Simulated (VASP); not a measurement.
# TiSb2 (I4/mcm) in VASP: notebook

TiSb2 is run at these levels: r2SCAN; tasks: single point.

Everything below comes from runs of VASP 6.6.1. Logs are shortened: lines on timing, memory, paths and dates and some standing lists are left out, and cuts for length are marked.

## 1. The cell of the first run

It takes space group I4/mcm (No. 140, tetragonal). The conventional cell has a = 6.634 Å, b = 6.634 Å, c = 5.734 Å, α = 90.00°, β = 90.00°, γ = 90.00°. Ti (site symmetry 422) has 2 Ti at 2.87 Å and 8 Sb at 2.90 Å within 3.8 Å. Within 3.8 Å of Sb (site symmetry m2m) lie 11 Sb at 2.85 to 3.56 Å and 4 Ti at 2.90 Å.

## 2. Single point, r2SCAN (21.03 Å³/atom)

POSCAR reads:

```
TiSb2
1.0
   -3.3169944812      3.3169944812      2.8670279590
    3.3169944812     -3.3169944812      2.8670279590
    3.3169944812      3.3169944812     -2.8670279590
Ti Sb
2 4
Direct
    0.2500000000      0.2500000000      0.0000000000
    0.7500000000      0.7500000000      0.0000000000
    0.6519935142      0.1519935142      0.8039870284
    0.1519935142      0.3480064858      0.5000000000
    0.3480064858      0.8480064858      0.1960129716
    0.8480064858      0.6519935142      0.5000000000
```

INCAR.step1 reads:

```
PREC = Accurate
ENCUT = 520
ISMEAR = 0
SIGMA = 0.1
LREAL = F
LASPH = T
NELM = 100
NBANDS = 31
GGA = PE
ALGO = Normal
EDIFF = 1E-4
LWAVE = T
LCHARG = F
```

INCAR.step2 reads:

```
PREC = Accurate
ENCUT = 520
EDIFF = 1E-6
ISMEAR = 0
SIGMA = 0.1
LREAL = F
LASPH = T
NELM = 100
ALGO = Normal
ISIF = 2
LWAVE = F
LCHARG = F
METAGGA = R2SCAN
LMIXTAU = T
NBANDS = 31
ISTART = 1
```

KPOINTS reads:

```
regular mesh
0
Gamma
  8 8 8
```

Potentials or basis: VASP PAW PBE potentials, release 64 (Ti_sv, Sb).

The run is started by

```console
$ cat potpaw_PBE.64/Ti_sv/POTCAR potpaw_PBE.64/Sb/POTCAR > POTCAR
$ cp INCAR.step1 INCAR
$ mpirun -np 1 vasp_std > vasp.out
$ cp INCAR.step2 INCAR
$ mpirun -np 1 vasp_std > vasp.out
```

OUTCAR:

```text
PREC = Accurate
   ENCUT = 520
   EDIFF = 1E-6
   ISMEAR = 0
   LREAL = F
   LASPH = T
   NELM = 100
   ISIF = 2
   METAGGA = R2SCAN
   ISTART = 1

 ion  position               nearest neighbor table
   1  0.250  0.250  0.000-   2 2.87   2 2.87   6 2.90   3 2.90   4 2.90   5 2.90   4 2.90   6 2.90
                             3 2.90   5 2.90
   2  0.750  0.750  0.000-   1 2.87   1 2.87   5 2.90   3 2.90   5 2.90   6 2.90   6 2.90   3 2.90
                             4 2.90   4 2.90
   3  0.652  0.152  0.804-   5 2.85   2 2.90   1 2.90   2 2.90   1 2.90   5 3.41   5 3.41   6 3.51
                             4 3.51   4 3.51   6 3.51   6 3.56   4 3.56   4 3.56   6 3.56
   4  0.152  0.348  0.500-   6 2.85   1 2.90   2 2.90   1 2.90   2 2.90   6 3.41   6 3.41   3 3.51
                             5 3.51   3 3.51   5 3.51   5 3.56   5 3.56   3 3.56   3 3.56
   5  0.348  0.848  0.196-   3 2.85   1 2.90   2 2.90   1 2.90   2 2.90   3 3.41   3 3.41   4 3.51
                             6 3.51   6 3.51   4 3.51   4 3.56   6 3.56   6 3.56   4 3.56
   6  0.848  0.652  0.500-   4 2.85   2 2.90   1 2.90   2 2.90   1 2.90   4 3.41   4 3.41   3 3.51
                             5 3.51   3 3.51   5 3.51   5 3.56   5 3.56   3 3.56   3 3.56

  LATTYP: Found a body centered tetragonal cell.
 ALAT       =     6.6339889624
 C/A-ratio  =     0.8643451098

  Lattice vectors:

 A1 = (  -3.3169944812,   3.3169944812,   2.8670279590)
 A2 = (   3.3169944812,  -3.3169944812,   2.8670279590)
 A3 = (   3.3169944812,   3.3169944812,  -2.8670279590)

Analysis of symmetry for initial positions (statically):
=====================================================================
 Subroutine PRICEL returns:
 Original cell was already a primitive cell.

 Routine SETGRP: Setting up the symmetry group for a
 body centered tetragonal supercell.

 Subroutine GETGRP returns: Found 16 space group operations
 (whereof  8 operations were pure point group operations)
 out of a pool of 16 trial point group operations.

The static configuration has the point symmetry C_4h.
 The point group associated with its full space group is D_4h.

Analysis of symmetry for dynamics (positions and initial velocities):
=====================================================================
 Subroutine PRICEL returns:
 Original cell was already a primitive cell.

 Routine SETGRP: Setting up the symmetry group for a
 body centered tetragonal supercell.

 Subroutine GETGRP returns: Found 16 space group operations
 (whereof  8 operations were pure point group operations)
 out of a pool of 16 trial point group operations.

The dynamic configuration has the point symmetry C_4h.
 The point group associated with its full space group is D_4h.

 Subroutine INISYM returns: Found 16 space group operations
 (whereof  8 operations are pure point group operations),
 and found     1 'primitive' translations

----------------------------------------------------------------------------------------

                                     Primitive cell

  volume of cell :     126.1774

  direct lattice vectors                    reciprocal lattice vectors
    -3.316994481  3.316994481  2.867027959     0.000000000  0.150738870  0.174396625
     3.316994481 -3.316994481  2.867027959     0.150738870  0.000000000  0.174396625
     3.316994481  3.316994481 -2.867027959     0.150738870  0.150738870  0.000000000

  length of vectors
     5.497704439  5.497704439  5.497704439     0.230513318  0.230513318  0.213176954

  position of ions in fractional coordinates (direct lattice)
     0.250000000  0.250000000  0.000000000
     0.750000000  0.750000000  0.000000000
     0.651993514  0.151993514  0.803987028
     0.151993514  0.348006486  0.500000000
     0.348006486  0.848006486  0.196012972
     0.848006486  0.651993514  0.500000000

  ion indices of the primitive-cell ions
   primitive index   ion index
                 1           1
                 2           2
                 3           3
                 4           4
                 5           5
                 6           6

----------------------------------------------------------------------------------------

 KPOINTS: regular mesh

Automatic generation of k-mesh.
 Grid dimensions read from file:
 generate k-points for:    8    8    8

 Generating k-lattice:

  Cartesian coordinates                     Fractional coordinates (reciprocal lattice)
     0.000000000  0.018842359  0.021799578     0.125000000 -0.000000000  0.000000000
     0.018842359  0.000000000  0.021799578    -0.000000000  0.125000000  0.000000000
     0.018842359  0.018842359  0.000000000     0.000000000  0.000000000  0.125000000

  Length of vectors
     0.028814165  0.028814165  0.026647119

  Shift w.r.t. Gamma in fractional coordinates (k-lattice)
     0.000000000  0.000000000  0.000000000

 Subroutine IBZKPT returns following result:
 ===========================================

 Found     59 irreducible k-points:

 Following reciprocal coordinates:
            Coordinates               Weight
  0.000000  0.000000  0.000000      1.000000
  0.125000  0.000000  0.000000      8.000000
  0.250000  0.000000  0.000000      8.000000
  0.375000 -0.000000  0.000000      8.000000
  0.500000  0.000000  0.000000      4.000000
  0.125000  0.125000  0.000000      8.000000
[... 16 lines left out ...]
  0.250000  0.125000  0.125000     16.000000
  0.375000  0.125000  0.125000      8.000000
 [... further k-points ...]
   k-points           NKPTS =     59   k-points in BZ     NKDIM =     59   number of bands    NBANDS=     31
   number of dos      NEDOS =    301   number of ions     NIONS =      6
   total plane-waves  NPLWV =  74088
   dimension x,y,z NGX =    42 NGY =   42 NGZ =   42
   dimension x,y,z NGXF=    84 NGYF=   84 NGZF=   84
   ions per type =               2   4
   NGX,Y,Z   is equivalent  to a cutoff of  12.70, 12.70, 12.70 a.u.
   NGXF,Y,Z  is equivalent  to a cutoff of  25.40, 25.40, 25.40 a.u.
 SYSTEM =  unknown system
   PREC   = accura    normal or accurate (medium, high low for compatibility)
   ISTART =      1    job   : 0-new  1-cont  2-samecut
   ICHARG =      0    charge: 1-file 2-atom 10-const
   ISPIN  =      1    spin polarized calculation?
   LNONCOLLINEAR =      F non collinear calculations
   LSORBIT =      F    spin-orbit coupling
   LASPH  =      T    aspherical Exc in radial PAW
   ENCUT  =  520.0 eV  38.22 Ry    6.18 a.u.  10.22 10.22 10.22*2*pi/ulx,y,z
   NELM   =    100;   NELMIN=  2; NELMDL=  0     # of ELM steps
   EDIFF  = 0.1E-05   stopping-criterion for ELM
   LREAL  =      F    real-space projection
[... 7 lines left out ...]
   TEBEG  =    0.0;   TEEND  =   0.0 temperature during run
   PSTRESS=    0.0 pullay stress
   NELECT =      44.0000    total number of electrons
   NUPDOWN=      -1.0000    fix difference up-down
   EMIN   =  10.00;   EMAX   =-10.00  energy-range for DOS
   EFERMI =   0.00;   METHOD = LEGACY
   ISMEAR =     0;   SIGMA  =   0.10  broadening in eV -4-tet -1-fermi 0-gaus
   EFERMI_NEDOS =   21; number of points for ismear=-14 and -15
   IALGO  =     38    algorithm
   IMIX   =      4    mixing-type and parameters
     AMIX     =   0.40;   BMIX     =  1.00
     AMIX_MAG =   1.60;   BMIX_MAG =  1.00
  volume/ion in A,a.u.               =      21.03       141.91
  Fermi-wavevector in a.u.,A,eV,Ry     =   1.152299  2.177530 18.065726  1.327793
  Thomas-Fermi vector in A             =   2.288951
   LORBIT       =      0    0 simple, 1 ext, 2 COOP (PROOUT), +10 PAW based schemes
   METAGGA = R2SCAN    functional components
   LHFCALC =     F    Hartree Fock is set to
   AEXX    =    0.0000 exact exchange contribution
   IVDW    =     0    specifies the selected vdW correction
   LEPSILON=     F    determine dielectric tensor
   LRPA    =     F    only Hartree local field effects (RPA)
 non-spin polarized calculation
 Gauss-broadening in eV      SIGMA  =   0.10
  energy-cutoff  :      520.00
  volume of cell :      126.18
 maximum number of plane-waves:      3442
 NGX is ok and might be reduce to    42
   NGX = 21   NGY = 21   NGZ = 21

 number of electron      44.0000003 magnetization

 Free energy of the ion-electron system (eV)
  ---------------------------------------------------
  ext. energy  EPLUGINS =         0.00000000
  ---------------------------------------------------
  free energy    TOTEN  =      -131.18219351 eV

  energy without entropy =     -131.17562437  energy(sigma->0) =     -131.17890894

 E-fermi :  10.0313     XC(G=0): -11.7322

 val. band max:        9.9824994676   @ k =  -0.2500  -0.3750   0.2500
 cond. band min:      10.0424685311   @ k =   0.3750   0.2500   0.1250
 fundamental gap:      0.0599690635
 Fermi energy:        10.0312649605

 k-point     1 :       0.0000    0.0000    0.0000
  band No.  band energies     occupation
      1     -49.3642      2.00000
      2     -49.3120      2.00000
      3     -24.7444      2.00000
      4     -24.6572      2.00000
      5     -24.6572      2.00000
      6     -24.6066      2.00000
[... 23 lines left out ...]
     30      12.7222      0.00000
     31      13.9832      0.00000

 k-point     2 :       0.1250    0.0000    0.0000
  band No.  band energies     occupation
      1     -49.3623      2.00000
      2     -49.3140      2.00000
      3     -24.7282      2.00000
      4     -24.6554      2.00000
      5     -24.6554      2.00000
      6     -24.6086      2.00000
[... 23 lines left out ...]
     30      12.6946      0.00000
     31      13.5883      0.00000

 k-point     3 :       0.2500    0.0000    0.0000
  band No.  band energies     occupation
      1     -49.3566      2.00000
      2     -49.3197      2.00000
      3     -24.6820      2.00000
      4     -24.6501      2.00000
      5     -24.6500      2.00000
      6     -24.6143      2.00000
[... 23 lines left out ...]
     30      12.7000      0.00000
     31      12.7957      0.00000

 k-point     4 :       0.3750   -0.0000    0.0000
  band No.  band energies     occupation
      1     -49.3482      2.00000
      2     -49.3282      2.00000
      3     -24.6420      2.00000
      4     -24.6420      2.00000
      5     -24.6227      2.00000
      6     -24.6226      2.00000
[... 635 lines left out ...]
     30      12.7574      0.00000
     31      12.9527      0.00000

 k-point    23 :       0.2500    0.1250    0.1250
  band No.  band energies     occupation
      1     -49.3482      2.00000
      2     -49.3282      2.00000
      3     -24.6439      2.00000
      4     -24.6406      2.00000
      5     -24.6240      2.00000
      6     -24.6208      2.00000
[... 23 lines left out ...]
     30      12.7012      0.00000
     31      12.9421      0.00000

 k-point    24 :       0.3750    0.1250    0.1250
  band No.  band energies     occupation
      1     -49.3382      2.00000
      2     -49.3382      2.00000
      3     -24.6342      2.00000
      4     -24.6342      2.00000
      5     -24.6307      2.00000
      6     -24.6306      2.00000
[... 23 lines left out ...]
     30      12.5240      0.00000
     31      13.1349      0.00000

 [... further k-points ...]
[... 5 lines left out ...]
  --------------------------------------------------------------------------------------
  -------------------------------------------------------------------------------------
  Total        2.6468480      2.6468480      2.4561615      0.0000000      0.0000000      0.0000000
  in kB       33.6091992     33.6091992     31.1878968      0.0000000      0.0000000      0.0000000
  external PRESSURE =      32.8020984 kB  Pullay stress =       0.0000000 kB

 VOLUME and BASIS-vectors are now :
 -----------------------------------------------------------------------------
  energy-cutoff  :      520.00
  volume of cell :      126.18
      direct lattice vectors                 reciprocal lattice vectors
    -3.316994481  3.316994481  2.867027959     0.000000000  0.150738870  0.174396625
     3.316994481 -3.316994481  2.867027959     0.150738870  0.000000000  0.174396625
     3.316994481  3.316994481 -2.867027959     0.150738870  0.150738870  0.000000000

 POSITION                                       TOTAL-FORCE (eV/Angst)
 -----------------------------------------------------------------------------------
      0.00000      0.00000      1.43351        -0.000000     -0.000000     -0.000000
      0.00000      0.00000      4.30054        -0.000000     -0.000000     -0.000000
      1.00832      4.32532      0.00000         0.011921      0.011921      0.000000
      2.30867      1.00832      0.00000        -0.011921      0.011921      0.000000
      2.30867     -1.00832      2.86703        -0.011921     -0.011921     -0.000000
      1.00832      2.30867      2.86703         0.011921     -0.011921      0.000000
 -----------------------------------------------------------------------------------
    total drift:                               -0.000000     -0.000000      0.000000

  FREE ENERGIE OF THE ION-ELECTRON SYSTEM (eV)
  ---------------------------------------------------
  free  energy   TOTEN  =      -131.1821935139 eV

  energy  without entropy=     -131.1756243690  energy(sigma->0) =     -131.17890894
```

Run time: 7.8 min. Hardware: 1 thread of Intel Xeon 6975P-C (Granite Rapids), shared host; peak memory 0.41 GiB.

Results:

| Property | Result |
| --- | --- |
| Free energy | -131.1822 eV |
| Pressure | 3.3 GPa |
| Largest force | 0.017 eV/Å |
| Band gap on the k mesh | zero (bands 22 and 23 overlap by 0.57 eV) |

Forces on the atoms (eV/Å):
```
Ti   0.000  0.000  0.000
Ti   0.000  0.000  0.000
Sb   0.012  0.012  0.000
Sb  -0.012  0.012  0.000
Sb  -0.012 -0.012  0.000
Sb   0.012 -0.012  0.000
```

Stress tensor (GPa, compression positive):
```
3.36 0.00 0.00
0.00 3.36 0.00
0.00 0.00 3.12
```

Levels at points of the mesh, in eV from the Fermi level:
```
           k point  band 19  band 20  band 21  band 22  band 23  band 24  band 25  band 26
(0.00, 0.00, 0.00)    -3.31    -2.76    -1.83    -1.05     0.46     0.94     1.69     1.69
(0.50, 0.00, 0.00)    -1.35    -1.35    -0.69    -0.69     0.60     0.60     1.00     1.00
(0.50, 0.50, 0.00)    -2.69    -2.09    -0.84    -0.72     0.47     0.81     1.18     2.08
(0.50, 0.50, 0.50)    -0.91    -0.67    -0.47     0.58     0.58     0.69     0.85     2.19
```

Caveat: the cell stands under pressure; the PAW data sets were made with another functional, which shifts forces and pressure a little; spin-orbit coupling is left out, which moves the levels of the heavy elements.

## 3. Single point, r2SCAN

This run uses another cell than the first one, of 21.68 Å³/atom.

POSCAR reads:

```
TiSb2
1.0
   -3.3467918517      3.3467918517      2.9033024853
    3.3467918517     -3.3467918517      2.9033024853
    3.3467918517      3.3467918517     -2.9033024853
Ti Sb
2 4
Direct
    0.2500000000      0.2500000000      0.0000000000
    0.7500000000      0.7500000000      0.0000000000
    0.6517810980      0.1517810980      0.8035621959
    0.1517810980      0.3482189020      0.5000000000
    0.3482189020      0.8482189020      0.1964378041
    0.8482189020      0.6517810980      0.5000000000
```

INCAR.step1 reads:

```
SYSTEM = TiSb2
PREC = Accurate ; ENCUT = 520
ISMEAR = 0 ; SIGMA = 0.1
LREAL = .False. ; LASPH = .True.
NELM = 60 ; NBANDS = 31
GGA = PE ; ALGO = Normal
EDIFF = 1E-4 ; LWAVE = .True.
LCHARG = .False.
```

INCAR.step2 reads:

```
SYSTEM = TiSb2
PREC = Accurate ; ENCUT = 520
EDIFF = 1E-7 ; ISMEAR = 0
SIGMA = 0.1 ; LREAL = .False.
LASPH = .True. ; NELM = 60
ALGO = Normal ; ISIF = 2
LWAVE = .False. ; LCHARG = .False.
METAGGA = R2SCAN ; LMIXTAU = .True.
NBANDS = 31 ; ISTART = 1
```

KPOINTS reads:

```
regular mesh
0
Gamma
  8 8 8
  0 0 0
```

Potentials or basis: VASP PAW PBE potentials, release 64 (Ti_sv, Sb).

The run is started by

```console
$ cat potpaw_PBE.64/Ti_sv/POTCAR potpaw_PBE.64/Sb/POTCAR > POTCAR
$ cp INCAR.step1 INCAR
$ mpirun -np 1 vasp_std > vasp.out
$ cp INCAR.step2 INCAR
$ mpirun -np 1 vasp_std > vasp.out
```

It took 9.6 min on 1 thread of Intel Xeon 6975P-C (Granite Rapids), shared host; peak memory 0.42 GiB.

The run converged. Its results:

```yaml
Free_energy: -131.2238 eV
Pressure: 0.2 GPa
Largest_force: 0.012 eV/Å
Band_gap_on_the_k_mesh: zero (bands 22 and 23 overlap by 0.56 eV)
```

Forces in eV/Å, atoms in the order of the input:
```
Ti   0.000  0.000  0.000
Ti   0.000  0.000  0.000
Sb   0.009  0.009  0.000
Sb  -0.009  0.009  0.000
Sb  -0.009 -0.009  0.000
Sb   0.009 -0.009  0.000
```

Stress tensor (GPa, compression positive):
```
0.25 0.00 0.00
0.00 0.25 0.00
0.00 0.00 0.12
```

Levels at points of the mesh, in eV from the Fermi level:
```
           k point  band 20  band 21  band 22  band 23  band 24  band 25
(0.00, 0.00, 0.00)    -2.74    -1.74    -1.00     0.45     0.92     1.61
(0.50, 0.00, 0.00)    -1.31    -0.67    -0.67     0.58     0.58     0.98
(0.50, 0.50, 0.00)    -2.06    -0.79    -0.68     0.42     0.80     1.11
(0.50, 0.50, 0.50)    -0.62    -0.44     0.56     0.56     0.68     0.83
```

Caveat: the PAW data sets were made with another functional, which shifts forces and pressure a little; spin-orbit coupling is left out, which moves the levels of the heavy elements.

The gap in the log of VASP goes by the Fermi energy; the results here count the filled bands.